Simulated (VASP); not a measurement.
# As (grey arsenic): convergence with the k-mesh and precision settings, part 2 of 3

How sensitive are energy, pressure and forces of As (grey arsenic) to the k-mesh and precision settings? The series runs use PBEsol. The atoms of the start are displaced at random from the sites of a R-3m cell.

VASP 6.6.1; PBEsol; plane waves and PAW (As).

So far. Step 7 (K-mesh: 9 9 9): Against the run before the energy moves by +16.17 meV an atom and the pressure by +0.11 GPa, after 10 cycles in 50 s.

The database entry behind the starting cell differs from later determinations by our own check (old inner coordinate), so it need not match the best structure at ambient conditions.

### Step 8. K-mesh: 11 11 11

INCAR reads:

```
SYSTEM = As
PREC = Accurate
ENCUT = 400
EDIFF = 1E-06
NELM = 100
ISMEAR = -1
SIGMA = 0.05
LREAL = .FALSE.
ALGO = Normal
GGA = PS
NBANDS = 11
LORBIT = 11
LWAVE = .FALSE.
LCHARG = .FALSE.
KPAR = 2
ISIF = 2
```

POSCAR reads:

```
As
1.0
    1.8807968987      1.0858785957      3.5140619945
   -1.8807968987      1.0858785957      3.5140619945
    0.0000000000     -2.1717571915      3.5140619945
As
2
Direct
    0.7598200000      0.7727440000      0.7808240000
    0.2275240000      0.2275010000      0.2201290000
```

KPOINTS reads:

```
Automatic mesh
0
Gamma
11 11 11
0 0 0
```

PAW data sets: As (PBE family, release 64).

Run with:

```
$ mpirun -np 2 vasp_std
```

The program printed:

```text
[... set-up lines as in an earlier step ...]
 entering main loop
       N       E                     dE             d eps       ncg     rms          rms(c)
DAV:   1     0.228479401326E+02    0.22848E+02   -0.36519E+03 14668   0.612E+02
DAV:   2    -0.896617040094E+01   -0.31814E+02   -0.30546E+02 20108   0.105E+02
DAV:   3    -0.102261402673E+02   -0.12600E+01   -0.12559E+01 17956   0.218E+01
DAV:   4    -0.102319233320E+02   -0.57831E-02   -0.57826E-02 16682   0.170E+00
[...]
DAV:   8    -0.101957864394E+02   -0.92312E-05   -0.41893E-04 16713   0.132E-01    0.256E-02
DAV:   9    -0.101958016642E+02   -0.15225E-04   -0.38531E-05 17179   0.384E-02    0.114E-02
DAV:  10    -0.101958011094E+02    0.55483E-06   -0.26425E-06 16160   0.937E-03
   1 F= -.10195801E+02 E0= -.10195261E+02  d E =-.107965E-02
```

Run time: 85 s. Hardware: 2 MPI ranks of AMD EPYC 7R43, shared host; peak memory 0.53 GiB; 2.8 min of CPU time.

From OUTCAR (step 8):

```text
  Total        0.2934165      0.0925822     -0.1661449      0.0703071     -0.3223996     -0.1804277
  in kB       10.9172010      3.4447212     -6.1817826      2.6159297    -11.9955809     -6.7132048
  external PRESSURE =       2.7267132 kB  Pullay stress =       0.0000000 kB

 POSITION                                       TOTAL-FORCE (eV/Angst)
 -----------------------------------------------------------------------------------
     -0.02431     -0.03158      8.12939         0.138846      0.233068     -0.291430
      0.00004      0.01604      2.37253        -0.138846     -0.233068      0.291430
 -----------------------------------------------------------------------------------
    total drift:                                0.000001      0.000001      0.000000

  FREE ENERGIE OF THE ION-ELECTRON SYSTEM (eV)
  ---------------------------------------------------
  free  energy   TOTEN  =       -10.1958011094 eV

  energy  without entropy=      -10.1947214588  energy(sigma->0) =      -10.19526128

[... 1 part as in an earlier step ...]

[... 2 further parts left out ...]
[key lines of the parts left out:]
E-fermi :   5.3907
```

Against the run before the energy moves by +2.95 meV an atom and the pressure by +0.03 GPa, after 10 cycles in 85 s.

### Step 9. K-mesh: 13 13 13

INCAR is that of step 8.

POSCAR is that of step 8.

KPOINTS reads:

```
Automatic mesh
0
Gamma
13 13 13
0 0 0
```

Run with:

```
$ mpirun -np 2 vasp_std
```

The program printed:

```text
[... set-up lines as in an earlier step ...]
 entering main loop
       N       E                     dE             d eps       ncg     rms          rms(c)
DAV:   1     0.229072750942E+02    0.22907E+02   -0.36438E+03 24242   0.611E+02
DAV:   2    -0.896790280938E+01   -0.31875E+02   -0.30562E+02 33167   0.104E+02
DAV:   3    -0.102230367665E+02   -0.12551E+01   -0.12500E+01 29634   0.217E+01
DAV:   4    -0.102290472354E+02   -0.60105E-02   -0.60091E-02 27562   0.170E+00
[...]
DAV:   8    -0.101926462659E+02   -0.80479E-05   -0.42985E-04 27646   0.134E-01    0.259E-02
DAV:   9    -0.101926618627E+02   -0.15597E-04   -0.39782E-05 28208   0.390E-02    0.115E-02
DAV:  10    -0.101926612805E+02    0.58220E-06   -0.26966E-06 27104   0.946E-03
   1 F= -.10192661E+02 E0= -.10192017E+02  d E =-.128924E-02
```

The job ended after 2.3 min (2 MPI ranks; peak memory 0.74 GiB).

Parts of OUTCAR (step 9):

```text
  Total        0.3050055      0.0903869     -0.1477658      0.0732782     -0.3229656     -0.1800962
  in kB       11.3483957      3.3630416     -5.4979473      2.7264766    -12.0166388     -6.7008717
  external PRESSURE =       3.0711633 kB  Pullay stress =       0.0000000 kB

 POSITION                                       TOTAL-FORCE (eV/Angst)
 -----------------------------------------------------------------------------------
     -0.02431     -0.03158      8.12939         0.136473      0.229596     -0.290700
      0.00004      0.01604      2.37253        -0.136473     -0.229596      0.290700
 -----------------------------------------------------------------------------------
    total drift:                                0.000001      0.000001      0.000000

  FREE ENERGIE OF THE ION-ELECTRON SYSTEM (eV)
  ---------------------------------------------------
  free  energy   TOTEN  =       -10.1926612805 eV

  energy  without entropy=      -10.1913720454  energy(sigma->0) =      -10.19201666

[... 1 part as in an earlier step ...]

[... 2 further parts left out ...]
[key lines of the parts left out:]
E-fermi :   5.3989
```

Against the run before the energy moves by +1.62 meV an atom and the pressure by +0.03 GPa, after 10 cycles in 2.3 min.

### Step 10. The k-mesh series as a table

This step: convergence of PBEsol results with the mesh; plane waves and PAW (VASP 6.6.1).

No new run; the numbers come from the runs before.

Differences are taken from the run with 13 13 13. Results of the series, by row:

```csv
setting,status,energy less the reference (meV/atom),pressure (GPa),largest force difference (meV/Å),gap (eV),SCF cycles,wall time (s)
2 2 2,converged,984.4,12.28,2620,0.0453,11,2.4
3 3 3,converged,-66.69,0.8586,354.5,1.294,11,3.8
4 4 4,converged,-39.28,0.194,363.2,0.04,10,6.4
5 5 5,converged,-27.82,-0.05516,192.9,0,10,9.8
6 6 6,converged,-20.73,0.1261,106.9,0,10,16.2
9 9 9,converged,-4.568,0.2389,6.795,0,10,50
11 11 11,converged,-1.622,0.2727,3.472,0,10,85
13 13 13,converged,0,0.3071,0,0,10,138
```

### Step 11. Precision settings: PREC = Low

This step: PBEsol; plane waves and PAW (As) (VASP 6.6.1).

PREC sets the FFT grids, and LREAL, ADDGRID and LASPH trade speed for accuracy.

Edit INCAR of step 9 so:

```diff
@@ -1,3 +1,3 @@
 SYSTEM = As
-PREC = Accurate
+PREC = Low
 ENCUT = 400
```

POSCAR is that of step 9.

KPOINTS reads:

```
Automatic mesh
0
Gamma
9 9 9
0 0 0
```

Run with:

```
$ mpirun -np 2 vasp_std
```

The program printed:

```text
[... set-up lines as in an earlier step ...]
 entering main loop
       N       E                     dE             d eps       ncg     rms          rms(c)
DAV:   1     0.229100191247E+02    0.22910E+02   -0.36718E+03  8062   0.614E+02
DAV:   2    -0.896519678088E+01   -0.31875E+02   -0.30541E+02 11289   0.104E+02
DAV:   3    -0.102315213877E+02   -0.12663E+01   -0.12614E+01  9806   0.217E+01
DAV:   4    -0.102376151534E+02   -0.60938E-02   -0.60931E-02  9200   0.171E+00
DAV:   5    -0.102376310500E+02   -0.15897E-04   -0.15896E-04  9631   0.912E-02    0.340E+00
DAV:   6    -0.102141441141E+02    0.23487E-01   -0.68999E-03  8972   0.475E-01    0.202E+00
DAV:   7    -0.102019323382E+02    0.12212E-01   -0.13686E-02  8819   0.693E-01    0.683E-02
DAV:   8    -0.102019428991E+02   -0.10561E-04   -0.38907E-04  9170   0.127E-01    0.251E-02
DAV:   9    -0.102019577097E+02   -0.14811E-04   -0.37346E-05  9345   0.378E-02    0.110E-02
DAV:  10    -0.102019570996E+02    0.61005E-06   -0.27029E-06  8915   0.941E-03
   1 F= -.10201957E+02 E0= -.10201160E+02  d E =-.159459E-02
```

The job ended after 22 s (2 MPI ranks; peak memory 0.31 GiB; 41 s of CPU time).

Parts of OUTCAR (step 11):

```text
   NELECT =      10.0000    total number of electrons

 E-fermi :   5.3222

 k-point     1 :       0.0000    0.0000    0.0000
  band No.  band energies     occupation
      1      -9.7191      2.00000
      2      -0.4731      2.00000
      3       2.7795      2.00000
      4       3.2190      2.00000
      5       3.4965      2.00000
      6       6.9868      0.00000
      7       8.0404      0.00000
      8       8.4597      0.00000
      9      11.9942      0.00000
     10      12.2752      0.00000
    ...

  Total        0.2870431      0.0673034     -0.1624808      0.0753050     -0.3247269     -0.1806611
  in kB       10.6800626      2.5041702     -6.0454510      2.8018852    -12.0821717     -6.7218894
  external PRESSURE =       2.3795939 kB  Pullay stress =       0.0000000 kB

 POSITION                                       TOTAL-FORCE (eV/Angst)
 -----------------------------------------------------------------------------------
     -0.02431     -0.03158      8.12939         0.139676      0.236583     -0.286141
      0.00004      0.01604      2.37253        -0.139676     -0.236583      0.286141
 -----------------------------------------------------------------------------------
    total drift:                               -0.000025     -0.000023     -0.000050

  FREE ENERGIE OF THE ION-ELECTRON SYSTEM (eV)
  ---------------------------------------------------
  free  energy   TOTEN  =       -10.2019570996 eV

  energy  without entropy=      -10.2003625122  energy(sigma->0) =      -10.20115981

[... 7 parts as in an earlier step ...]

[... 10 further parts left out ...]
```

The k-mesh is coarse for a metal.

This step gave:

```
irreducible k-points    : 365
free energy (TOTEN)     : -10.20 eV
energy at zero smearing : -10.20 eV
Fermi energy            : 5.322 eV
pressure                : 0.2380 GPa
```

The series starts at -5.1006 eV an atom and 0.24 GPa, after 10 cycles in 22 s.

### Step 12. Precision settings: PREC = Medium

Edit INCAR of step 11 so:

```diff
@@ -1,3 +1,3 @@
 SYSTEM = As
-PREC = Low
+PREC = Medium
 ENCUT = 400
```

POSCAR is that of step 11.

KPOINTS is that of step 11.

Run with:

```
$ mpirun -np 2 vasp_std
```

The program printed:

```text
[... set-up lines as in an earlier step ...]
 entering main loop
       N       E                     dE             d eps       ncg     rms          rms(c)
DAV:   1     0.229100525802E+02    0.22910E+02   -0.36718E+03  8062   0.614E+02
DAV:   2    -0.896514096095E+01   -0.31875E+02   -0.30541E+02 11289   0.104E+02
DAV:   3    -0.102314639201E+02   -0.12663E+01   -0.12614E+01  9806   0.217E+01
DAV:   4    -0.102375576728E+02   -0.60938E-02   -0.60931E-02  9200   0.171E+00
[...]
DAV:   8    -0.102018817230E+02   -0.10535E-04   -0.38910E-04  9170   0.127E-01    0.251E-02
DAV:   9    -0.102018965295E+02   -0.14807E-04   -0.37351E-05  9345   0.378E-02    0.110E-02
DAV:  10    -0.102018959193E+02    0.61023E-06   -0.27033E-06  8915   0.941E-03
   1 F= -.10201896E+02 E0= -.10201099E+02  d E =-.159458E-02
```

Run time: 22 s. Hardware: 2 MPI ranks; peak memory 0.32 GiB; 42 s of CPU time.

From OUTCAR (step 12):

```text
  Total        0.2888179      0.0671230     -0.1632041      0.0749921     -0.3244787     -0.1811522
  in kB       10.7460990      2.4974563     -6.0723629      2.7902459    -12.0729375     -6.7401632
  external PRESSURE =       2.3903975 kB  Pullay stress =       0.0000000 kB

 POSITION                                       TOTAL-FORCE (eV/Angst)
 -----------------------------------------------------------------------------------
     -0.02431     -0.03158      8.12939         0.139318      0.236487     -0.285828
      0.00004      0.01604      2.37253        -0.139318     -0.236487      0.285828
 -----------------------------------------------------------------------------------
    total drift:                                0.000016     -0.000004     -0.000005

  FREE ENERGIE OF THE ION-ELECTRON SYSTEM (eV)
  ---------------------------------------------------
  free  energy   TOTEN  =       -10.2018959193 eV

  energy  without entropy=      -10.2003013349  energy(sigma->0) =      -10.20109863

[... 2 parts as in an earlier step ...]

[... 1 further part left out ...]
[key lines of the parts left out:]
E-fermi :   5.3222
```

Against the first of the series the energy moves by +0.03 meV an atom while the pressure stays within 0.01 GPa, after 10 cycles in 22 s.

### Step 13. Precision settings: PREC = Normal

Edit INCAR of step 12 so:

```diff
@@ -1,3 +1,3 @@
 SYSTEM = As
-PREC = Medium
+PREC = Normal
 ENCUT = 400
```

POSCAR is that of step 12.

KPOINTS is that of step 12.

Run with:

```
$ mpirun -np 2 vasp_std
```

The program printed:

```text
[... set-up lines as in an earlier step ...]
 entering main loop
       N       E                     dE             d eps       ncg     rms          rms(c)
DAV:   1     0.229100271754E+02    0.22910E+02   -0.36718E+03  8062   0.614E+02
DAV:   2    -0.896518470428E+01   -0.31875E+02   -0.30541E+02 11289   0.104E+02
DAV:   3    -0.102315089694E+02   -0.12663E+01   -0.12614E+01  9806   0.217E+01
DAV:   4    -0.102376027326E+02   -0.60938E-02   -0.60931E-02  9200   0.171E+00
[...]
DAV:   8    -0.102019245541E+02   -0.10532E-04   -0.38905E-04  9170   0.127E-01    0.251E-02
DAV:   9    -0.102019393608E+02   -0.14807E-04   -0.37350E-05  9345   0.378E-02    0.110E-02
DAV:  10    -0.102019387498E+02    0.61101E-06   -0.27030E-06  8915   0.941E-03
   1 F= -.10201939E+02 E0= -.10201141E+02  d E =-.159459E-02
```

The job ended after 24 s (2 MPI ranks; peak memory 0.34 GiB; 45 s of CPU time).

OUTCAR, selected parts (step 13):

```text
  Total        0.2878482      0.0672745     -0.1626420      0.0751750     -0.3247965     -0.1809691
  in kB       10.7100182      2.5030953     -6.0514489      2.7970489    -12.0847610     -6.7333486
  external PRESSURE =       2.3872215 kB  Pullay stress =       0.0000000 kB

 POSITION                                       TOTAL-FORCE (eV/Angst)
 -----------------------------------------------------------------------------------
     -0.02431     -0.03158      8.12939         0.139422      0.236468     -0.285587
      0.00004      0.01604      2.37253        -0.139422     -0.236468      0.285587
 -----------------------------------------------------------------------------------
    total drift:                                0.000004     -0.000001      0.000004

  FREE ENERGIE OF THE ION-ELECTRON SYSTEM (eV)
  ---------------------------------------------------
  free  energy   TOTEN  =       -10.2019387498 eV

  energy  without entropy=      -10.2003441619  energy(sigma->0) =      -10.20114146

[... 2 parts as in an earlier step ...]

[... 1 further part left out ...]
[key lines of the parts left out:]
E-fermi :   5.3222
```

Against the first of the series the energy moves by +0.01 meV an atom while the pressure stays within 0.01 GPa, after 10 cycles in 24 s.

### Step 14. Precision settings: PREC = Single

Edit INCAR of step 13 so:

```diff
@@ -1,3 +1,3 @@
 SYSTEM = As
-PREC = Normal
+PREC = Single
 ENCUT = 400
```

POSCAR is that of step 13.

KPOINTS is that of step 13.

Run with:

```
$ mpirun -np 2 vasp_std
```

The program printed:

```text
[... set-up lines as in an earlier step ...]
 entering main loop
       N       E                     dE             d eps       ncg     rms          rms(c)
DAV:   1     0.229100359765E+02    0.22910E+02   -0.36718E+03  8062   0.614E+02
DAV:   2    -0.896514046094E+01   -0.31875E+02   -0.30541E+02 11289   0.104E+02
DAV:   3    -0.102314639012E+02   -0.12663E+01   -0.12614E+01  9806   0.217E+01
DAV:   4    -0.102375576854E+02   -0.60938E-02   -0.60931E-02  9200   0.171E+00
[...]
DAV:   8    -0.102018817823E+02   -0.10534E-04   -0.38909E-04  9170   0.127E-01    0.251E-02
DAV:   9    -0.102018965891E+02   -0.14807E-04   -0.37350E-05  9345   0.378E-02    0.110E-02
DAV:  10    -0.102018959787E+02    0.61034E-06   -0.27033E-06  8915   0.941E-03
   1 F= -.10201896E+02 E0= -.10201099E+02  d E =-.159458E-02
```

Elapsed: 48 s, on 2 MPI ranks; peak memory 0.32 GiB.

Parts of OUTCAR (step 14):

```text
  Total        0.2888170      0.0671223     -0.1632068      0.0749921     -0.3244789     -0.1811523
  in kB       10.7460674      2.4974312     -6.0724652      2.7902443    -12.0729432     -6.7401659
  external PRESSURE =       2.3903445 kB  Pullay stress =       0.0000000 kB

 POSITION                                       TOTAL-FORCE (eV/Angst)
 -----------------------------------------------------------------------------------
     -0.02431     -0.03158      8.12939         0.139318      0.236486     -0.285828
      0.00004      0.01604      2.37253        -0.139318     -0.236486      0.285828
 -----------------------------------------------------------------------------------
    total drift:                                0.000016     -0.000004     -0.000005

  FREE ENERGIE OF THE ION-ELECTRON SYSTEM (eV)
  ---------------------------------------------------
  free  energy   TOTEN  =       -10.2018959787 eV

  energy  without entropy=      -10.2003013945  energy(sigma->0) =      -10.20109869

[... 2 parts as in an earlier step ...]

[... 1 further part left out ...]
[key lines of the parts left out:]
E-fermi :   5.3222
```

Against the first of the series the energy moves by +0.03 meV an atom while the pressure stays within 0.01 GPa, after 10 cycles in 48 s.

### Step 15. Precision settings: PREC = Accurate

Edit INCAR of step 14 so:

```diff
@@ -1,3 +1,3 @@
 SYSTEM = As
-PREC = Single
+PREC = Accurate
 ENCUT = 400
```

POSCAR is that of step 14.

KPOINTS is that of step 14.

Run with:

```
$ mpirun -np 2 vasp_std
```

The program printed:

```text
[... set-up lines as in an earlier step ...]
 entering main loop
       N       E                     dE             d eps       ncg     rms          rms(c)
[... 10 cycles as in an earlier step ...]
   1 F= -.10201950E+02 E0= -.10201152E+02  d E =-.159459E-02
```

Run time: 49 s. Hardware: 2 MPI ranks; peak memory 0.39 GiB; 96 s of CPU time.

From OUTCAR (step 15):

```text
[... 6 parts as in an earlier step ...]

[... 1 further part left out ...]
[key lines of the parts left out:]
E-fermi :   5.3222
```

Against the first of the series the energy stays within 0.01 meV an atom and the pressure within 0.01 GPa, after 10 cycles in 49 s.

### Step 16. Precision settings: LREAL = Auto

Edit INCAR of step 15 so:

```diff
@@ -7,3 +7,3 @@
 SIGMA = 0.05
-LREAL = .FALSE.
+LREAL = Auto
 ALGO = Normal
```

POSCAR is that of step 15.

KPOINTS is that of step 15.

Run with:

```
$ mpirun -np 2 vasp_std
```

The program printed:

```text
[banner, memory and clock lines left out]
running    2 mpi-ranks, on    1 nodes
[...]
|                                                                             |
|               ----> ADVICE to this user running VASP <----                  |
|                                                                             |
|     You have a (more or less) 'small supercell' and for smaller cells       |
|     it is recommended to use the reciprocal-space projection scheme!        |
|     The real-space optimization is not efficient for small cells and it     |
|     is also less accurate ...                                               |
|     Therefore, set LREAL=.FALSE. in the INCAR file.                         |
|                                                                             |

 [... a notice as in an earlier step ...]

 LDA part: xc-table for (Slater+PW92), standard interpolation
 POSCAR, INCAR and KPOINTS ok, starting setup
[...]
entering main loop
       N       E                     dE             d eps       ncg     rms          rms(c)
DAV:   1     0.229095056420E+02    0.22910E+02   -0.36718E+03  8062   0.614E+02
DAV:   2    -0.896605115196E+01   -0.31876E+02   -0.30542E+02 11289   0.104E+02
DAV:   3    -0.102323882921E+02   -0.12663E+01   -0.12615E+01  9806   0.217E+01
DAV:   4    -0.102384820422E+02   -0.60938E-02   -0.60931E-02  9200   0.171E+00
[...]
DAV:   8    -0.102028012089E+02   -0.10457E-04   -0.38953E-04  9170   0.128E-01    0.251E-02
DAV:   9    -0.102028160157E+02   -0.14807E-04   -0.37371E-05  9345   0.378E-02    0.110E-02
DAV:  10    -0.102028154064E+02    0.60936E-06   -0.27034E-06  8915   0.941E-03
   1 F= -.10202815E+02 E0= -.10202018E+02  d E =-.159454E-02
```

Wall time 85 s (2 MPI ranks); peak memory 0.34 GiB.

OUTCAR, selected parts (step 16):

```text
  Total        0.2870542      0.0665654     -0.1560180      0.0727867     -0.3159878     -0.1817086
  in kB       10.6804757      2.4767098     -5.8049905      2.7081879    -11.7570140     -6.7608655
  external PRESSURE =       2.4507317 kB  Pullay stress =       0.0000000 kB

 POSITION                                       TOTAL-FORCE (eV/Angst)
 -----------------------------------------------------------------------------------
     -0.02431     -0.03158      8.12939         0.137903      0.236184     -0.288160
      0.00004      0.01604      2.37253        -0.137903     -0.236184      0.288160
 -----------------------------------------------------------------------------------
    total drift:                                0.000001      0.000001      0.000000

  FREE ENERGIE OF THE ION-ELECTRON SYSTEM (eV)
  ---------------------------------------------------
  free  energy   TOTEN  =       -10.2028154064 eV

  energy  without entropy=      -10.2012208618  energy(sigma->0) =      -10.20201813

[... 2 parts as in an earlier step ...]

[... 1 further part left out ...]
[key lines of the parts left out:]
E-fermi :   5.3223
```

Against PREC = Accurate, on which this run builds, the energy moves by -0.43 meV an atom and the pressure by +0.01 GPa, after 10 cycles in 85 s.

(Part 2 of 3 ends here.)

[Lines on the potential files, build, host, timing and source positions are cut from VASP's logs without a mark.]

[Logs are printed without paths, hosts, clocks, repeated set-up lines and the standing remarks that a program may print on its own settings, such as how far it seeks lower states.]

[Hosts, paths, dates, database ids (printed as entryN), source tags and the programs' standing remarks are cut or masked in the printed files.]

[A measured line is paired with the nearest computed mode of its activity, which favours agreement.]

[In band tables of VASP the shares of atoms and orbitals are scaled to a sum of 1 inside the atoms' spheres.]
